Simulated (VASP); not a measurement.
Input of a VASP 6.6.1 run:

INCAR

```
PREC = Accurate ; ENCUT = 520
EDIFF = 1E-6 ; ISMEAR = 1
SIGMA = 0.1 ; LREAL = F
LASPH = T ; NELM = 80
ALGO = Fast ; ISIF = 2
LWAVE = F ; LCHARG = T
GGA = RP ; LELF = T
LVHAR = T ; NBANDS = 26
```

The input KPOINTS:

```
Automatic mesh
0
Gamma
  6 6 6
```

The input POSCAR:

```
HfIr3
1.0
    3.9260000000      0.0000000000      0.0000000000
    0.0000000000      3.9260000000      0.0000000000
    0.0000000000      0.0000000000      3.9260000000
Hf Ir
1 3
Direct
    0.0000000000      0.0000000000      0.0000000000
    0.0000000000      0.5000000000      0.5000000000
    0.5000000000      0.0000000000      0.5000000000
    0.5000000000      0.5000000000      0.0000000000
```

Potentials or basis: VASP PAW PBE potentials, release 64 (Hf_pv, Ir).

Command:

```bash
$ cat potpaw_PBE.64/Hf_pv/POTCAR potpaw_PBE.64/Ir/POTCAR > POTCAR
$ mpirun -np 1 vasp_std > vasp.out
```

Estimate the pressure.

12.7 GPa.

Predict the band gap on the k mesh.

none (metal or under the smearing width).

Caveat: the PAW data sets were made with another functional, which shifts forces and pressure a little. Spin-orbit coupling is left out, which matters for the levels of Hf, Ir.

Run time: the RPBE single point behind this (4 atoms in its input) took 17 s on one MPI rank of Intel Xeon 6975P-C (Granite Rapids). The host was shared, so the time is rough.
